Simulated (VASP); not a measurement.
# IrRu (R-3m) in VASP: relaxation of cell and atoms with PBEsol

Aim: the relaxation of cell and atoms of IrRu with PBEsol.

Everything below comes from runs of VASP 6.6.1. Logs are shortened: lines on timing, memory, paths and dates and some standing lists are left out, and cuts for length are marked.

## 1. The cell of the first run

Symmetry: R-3m, No. 166, trigonal system. The conventional cell has a = 2.696 Å, b = 2.696 Å, c = 13.277 Å, α = 90.00°, β = 90.00°, γ = 120.00°. Ru (site symmetry -3m) has 6 Ru at 2.70 Å and 6 Ir at 2.71 Å within 3.6 Å. Within 3.6 Å of Ir (site symmetry -3m) lie 6 Ir at 2.70 Å and 6 Ru at 2.71 Å.

## 2. Relaxation of cell and atoms, PBEsol

Contents of INCAR:

```
ALGO = Normal
EDIFF = 1E-7
EDIFFG = -0.005
ENCUT = 600
GGA = PS
IBRION = 2
ISIF = 3
ISMEAR = 0
LASPH = True
LCHARG = False
LREAL = False
LWAVE = False
NELM = 100
NSW = 100
PREC = Accurate
SIGMA = 0.1
```

Contents of KPOINTS:

```
k-points
0
Gamma
  18 18 18
```

Contents of POSCAR:

```
IrRu
1.0
    1.3481429083      0.7783506710      4.4257826307
   -1.3481429083      0.7783506710      4.4257826307
    0.0000000000     -1.5567013420      4.4257826307
Ru Ir
1 1
Direct
    0.5000000000      0.5000000000      0.5000000000
    0.0000000000      0.0000000000      0.0000000000
```

Potentials or basis: VASP PAW PBE potentials, release 64 (Ru_pv, Ir).

Launch:

```sh
cat potpaw_PBE.64/Ru_pv/POTCAR potpaw_PBE.64/Ir/POTCAR > POTCAR
mpirun -np 1 vasp_std > vasp.out
```

OUTCAR:

```text
EDIFF = 1E-7
   EDIFFG = -0.005
   ENCUT = 600
   GGA = PS
   IBRION = 2
   ISIF = 3
   ISMEAR = 0
   LASPH = True
   LREAL = False
   NELM = 100
   NSW = 100
   PREC = Accurate

 ion  position               nearest neighbor table
   1  0.500  0.500  0.500-   2 2.71   2 2.71   2 2.71   2 2.71   2 2.71   2 2.71
   2  0.000  0.000  0.000-   1 2.71   1 2.71   1 2.71   1 2.71   1 2.71   1 2.71

  LATTYP: Found a trigonal (rhomboedric) cell.
 ALAT       =     4.6915744652
 COS(alpha) =     0.8348553036

  Lattice vectors:

 A1 = (   1.3481429083,   0.7783506710,   4.4257826307)
 A2 = (  -1.3481429083,   0.7783506710,   4.4257826307)
 A3 = (   0.0000000000,  -1.5567013420,   4.4257826307)

Analysis of symmetry for initial positions (statically):
=====================================================================
 Subroutine PRICEL returns:
 Original cell was already a primitive cell.

 Routine SETGRP: Setting up the symmetry group for a
 trigonal (rhombohedral) supercell.

 Subroutine GETGRP returns: Found 12 space group operations
 (whereof 12 operations were pure point group operations)
 out of a pool of 12 trial point group operations.

The static configuration has the point symmetry D_3d.

Analysis of symmetry for dynamics (positions and initial velocities):
=====================================================================
 Subroutine PRICEL returns:
 Original cell was already a primitive cell.

 Routine SETGRP: Setting up the symmetry group for a
 trigonal (rhombohedral) supercell.

 Subroutine GETGRP returns: Found 12 space group operations
 (whereof 12 operations were pure point group operations)
 out of a pool of 12 trial point group operations.

The dynamic configuration has the point symmetry D_3d.

 Subroutine INISYM returns: Found 12 space group operations
 (whereof 12 operations are pure point group operations),
 and found     1 'primitive' translations

----------------------------------------------------------------------------------------

                                     Primitive cell

  volume of cell :      27.8646

  direct lattice vectors                    reciprocal lattice vectors
     1.348142908  0.778350671  4.425782631     0.370880562  0.214127993  0.075316246
    -1.348142908  0.778350671  4.425782631    -0.370880562  0.214127993  0.075316246
     0.000000000 -1.556701342  4.425782631     0.000000000 -0.428255985  0.075316246

  length of vectors
     4.691574465  4.691574465  4.691574465     0.434828386  0.434828386  0.434828386

  position of ions in fractional coordinates (direct lattice)
     0.500000000  0.500000000  0.500000000
     0.000000000  0.000000000  0.000000000

  ion indices of the primitive-cell ions
   primitive index   ion index
                 1           1
                 2           2

----------------------------------------------------------------------------------------

 KPOINTS: k-points

Automatic generation of k-mesh.
 Grid dimensions read from file:
 generate k-points for:   18   18   18

 Generating k-lattice:

  Cartesian coordinates                     Fractional coordinates (reciprocal lattice)
     0.020604476  0.011896000  0.004184236     0.055555556  0.000000000  0.000000000
    -0.020604476  0.011896000  0.004184236     0.000000000  0.055555556  0.000000000
     0.000000000 -0.023791999  0.004184236     0.000000000  0.000000000  0.055555556

  Length of vectors
     0.024157133  0.024157133  0.024157133

  Shift w.r.t. Gamma in fractional coordinates (k-lattice)
     0.000000000  0.000000000  0.000000000

 Subroutine IBZKPT returns following result:
 ===========================================

 Found    580 irreducible k-points:

 Following reciprocal coordinates:
            Coordinates               Weight
  0.000000  0.000000  0.000000      1.000000
  0.055556  0.000000  0.000000      6.000000
  0.111111  0.000000  0.000000      6.000000
  0.166667  0.000000 -0.000000      6.000000
  0.222222  0.000000  0.000000      6.000000
  0.277778  0.000000 -0.000000      6.000000
[... 16 lines left out ...]
 -0.277778  0.055556 -0.000000     12.000000
 -0.222222  0.055556  0.000000     12.000000
 [... further k-points ...]
   k-points           NKPTS =    580   k-points in BZ     NKDIM =    580   number of bands    NBANDS=     15
   number of dos      NEDOS =    301   number of ions     NIONS =      2
   total plane-waves  NPLWV =  64000
   dimension x,y,z NGX =    40 NGY =   40 NGZ =   40
   dimension x,y,z NGXF=    80 NGYF=   80 NGZF=   80
   ions per type =               1   1
   NGX,Y,Z   is equivalent  to a cutoff of  14.17, 14.17, 14.17 a.u.
   NGXF,Y,Z  is equivalent  to a cutoff of  28.35, 28.35, 28.35 a.u.
 SYSTEM =  unknown system
   PREC   = accura    normal or accurate (medium, high low for compatibility)
   ISTART =      0    job   : 0-new  1-cont  2-samecut
   ICHARG =      2    charge: 1-file 2-atom 10-const
   ISPIN  =      1    spin polarized calculation?
   LNONCOLLINEAR =      F non collinear calculations
   LSORBIT =      F    spin-orbit coupling
   LASPH  =      T    aspherical Exc in radial PAW
   ENCUT  =  600.0 eV  44.10 Ry    6.64 a.u.   9.37  9.37  9.37*2*pi/ulx,y,z
   NELM   =    100;   NELMIN=  2; NELMDL= -5     # of ELM steps
   EDIFF  = 0.1E-06   stopping-criterion for ELM
   LREAL  =      F    real-space projection
   EDIFFG = -.5E-02   stopping-criterion for IOM
   NSW    =    100    number of steps for IOM
   IBRION =      2    ionic relax: 0-MD 1-quasi-New 2-CG
   NFREE  =      1    steps in history (QN), initial steepest desc. (CG)
   ISIF   =      3    stress and relaxation
   ISYM   =      2    0-nonsym 1-usesym 2-fastsym
   POTIM  = 0.5000    time-step for ionic-motion
   TEBEG  =    0.0;   TEEND  =   0.0 temperature during run
   PSTRESS=    0.0 pullay stress
   NELECT =      23.0000    total number of electrons
   NUPDOWN=      -1.0000    fix difference up-down
   EMIN   =  10.00;   EMAX   =-10.00  energy-range for DOS
   EFERMI =   0.00;   METHOD = LEGACY
   ISMEAR =     0;   SIGMA  =   0.10  broadening in eV -4-tet -1-fermi 0-gaus
   EFERMI_NEDOS =   21; number of points for ismear=-14 and -15
   IALGO  =     38    algorithm
   IMIX   =      4    mixing-type and parameters
     AMIX     =   0.40;   BMIX     =  1.00
     AMIX_MAG =   1.60;   BMIX_MAG =  1.00
  volume/ion in A,a.u.               =      13.93        94.02
  Fermi-wavevector in a.u.,A,eV,Ry     =   1.535677  2.902009 32.086678  2.358304
  Thomas-Fermi vector in A             =   2.642432
   LORBIT       =      0    0 simple, 1 ext, 2 COOP (PROOUT), +10 PAW based schemes
   GGA     = PS    functional components
   LHFCALC =     F    Hartree Fock is set to
   AEXX    =    0.0000 exact exchange contribution
   IVDW    =     0    specifies the selected vdW correction
   LEPSILON=     F    determine dielectric tensor
   LRPA    =     F    only Hartree local field effects (RPA)
 conjugate gradient relaxation of ions
 non-spin polarized calculation
 Gauss-broadening in eV      SIGMA  =   0.10
  energy-cutoff  :      600.00
  volume of cell :       27.86
 maximum number of plane-waves:       960
 NGX is ok and might be reduce to    40
   NGX = 19   NGY = 19   NGZ = 19

--------------------------------------- Ionic step        1  -------------------------------------------

 number of electron      23.0000000 magnetization

 Free energy of the ion-electron system (eV)
  ---------------------------------------------------
  ext. energy  EPLUGINS =         0.00000000
  ---------------------------------------------------
  free energy    TOTEN  =       -20.00751951 eV

  energy without entropy =      -19.99769031  energy(sigma->0) =      -20.00260491

------------------------ aborting loop because EDIFF is reached ----------------------------------------

  FORCE on cell =-STRESS in cart. coord.  units (eV):
  Direction    XX          YY          ZZ          XY          YZ          ZX
  --------------------------------------------------------------------------------------
  -------------------------------------------------------------------------------------
  Total       -0.9126366     -0.9126366     -1.1851390      0.0000000      0.0000000      0.0000000
  in kB      -52.4754187    -52.4754187    -68.1439528      0.0000000      0.0000000      0.0000000
  external PRESSURE =     -57.6982634 kB  Pullay stress =       0.0000000 kB
[... 273 lines left out ...]
  energy  without entropy=      -20.0063871700  energy(sigma->0) =      -20.01120542

--------------------------------------- Ionic step        9  -------------------------------------------

 number of electron      23.0000001 magnetization

 Free energy of the ion-electron system (eV)
  ---------------------------------------------------
  ext. energy  EPLUGINS =         0.00000000
  ---------------------------------------------------
  free energy    TOTEN  =       -20.01604170 eV

  energy without entropy =      -20.00641576  energy(sigma->0) =      -20.01122873

 E-fermi :  11.5937     XC(G=0): -14.2575

 val. band max:       11.5929853968   @ k =  -0.2222   0.2778   0.1667
 cond. band min:      11.5937095912   @ k =   0.5000   0.3333   0.0556
 fundamental gap:      0.0007241944
 Fermi energy:        11.5937038309

 k-point     1 :       0.0000    0.0000    0.0000
  band No.  band energies     occupation
      1     -31.5144      2.00000
      2     -30.9957      2.00000
      3     -30.9957      2.00000
      4       1.5194      2.00000
      5       4.5738      2.00000
      6       7.8183      2.00000
      7       7.8183      2.00000
      8       8.3400      2.00000
      9       8.5902      2.00000
     10       8.5902      2.00000
     11      10.9693      2.00000
     12      10.9693      2.00000
     13      11.6266      0.64215
     14      12.9692      0.00000
     15      12.9692      0.00000
[... 397 lines left out ...]
 k-point    24 :      -0.2222    0.0556    0.0000
  band No.  band energies     occupation
      1     -31.4608      2.00000
      2     -31.4108      2.00000
      3     -31.1021      2.00000
      4       3.7773      2.00000
      5       5.9822      2.00000
      6       6.8202      2.00000
      7       7.1729      2.00000
      8       8.4019      2.00000
      9       8.8383      2.00000
     10       9.2339      2.00000
     11       9.8658      2.00000
     12      10.3506      2.00000
     13      11.7451      0.03231
     14      12.3949      0.00000
     15      17.6997      0.00000

 [... further k-points ...]

------------------------ aborting loop because EDIFF is reached ----------------------------------------

  FORCE on cell =-STRESS in cart. coord.  units (eV):
  Direction    XX          YY          ZZ          XY          YZ          ZX
  --------------------------------------------------------------------------------------
  -------------------------------------------------------------------------------------
  Total        0.0013628      0.0013628      0.0014272      0.0000000      0.0000000      0.0000000
  in kB        0.0796479      0.0796479      0.0834105      0.0000000      0.0000000      0.0000000
  external PRESSURE =       0.0809021 kB  Pullay stress =       0.0000000 kB
[... 17 lines left out ...]
  FREE ENERGIE OF THE ION-ELECTRON SYSTEM (eV)
  ---------------------------------------------------
  free  energy   TOTEN  =       -20.0160417043 eV

  energy  without entropy=      -20.0064157627  energy(sigma->0) =      -20.01122873

 reached required accuracy - stopping structural energy minimisation
```

It took 1.8 h on 1 thread of AMD EPYC 7R43 (Zen 3), shared host; peak memory 0.53 GiB.

Results:

| Item | Value |
| --- | --- |
| Free energy | -20.0160 eV |
| Relaxed volume | 13.71 Å³/atom |
| Relaxed cell | a = 4.659 Å, b = 4.659 Å, c = 4.659 Å, α = 33.49°, β = 33.49°, γ = 33.49° |
| Space group after relaxing (to 0.1 Å) | R-3m (No. 166) |
| Energy gained by relaxing | 4.3 meV/atom |
| Ionic steps | 9 |
| Pressure after relaxing | 0.0 GPa |

Step by step:
```tsv
step	energy change (eV)	largest force (eV/Å)	pressure (GPa)	volume (Å³)
1	0.0000	0.0000	-5.77	27.86
2	0.1016	0.0000	24.38	25.89
3	-0.0084	0.0000	-0.10	27.42
4	-0.0085	0.0000	0.03	27.41
5	-0.0085	0.0000	0.16	27.40
6	-0.0084	0.0000	0.07	27.41
7	-0.0085	0.0000	0.11	27.41
8	-0.0085	0.0000	-0.27	27.43
9	-0.0085	0.0000	0.01	27.41
```

Final structure:
```
Ru Ir
1.0
     1.34214    0.77488    4.39327
    -1.34214    0.77488    4.39327
     0.00000   -1.54977    4.39327
Ru Ir
1 1
Direct
  0.50000 0.50000 0.50000
  0.00000 0.00000 0.00000
```

Levels at points of the mesh, in eV from the Fermi level:
```
           k point  band 10  band 11  band 12  band 13  band 14  band 15
(0.00, 0.00, 0.00)    -3.00    -0.62    -0.62     0.03     1.38     1.38
(0.50, 0.00, 0.00)    -1.75    -1.08     1.33     1.73     4.39     4.78
(0.50, 0.50, 0.00)     1.21     1.36     1.47     1.93     1.96     2.69
(0.50, 0.50, 0.50)    -2.34    -2.34    -0.77    -0.77    -0.19    -0.19
```

Caveat: the highest band is partly filled, so the run has too few bands; the PAW data sets were made with another functional, which shifts forces and pressure a little; spin-orbit coupling is left out, which moves the levels of the heavy elements.
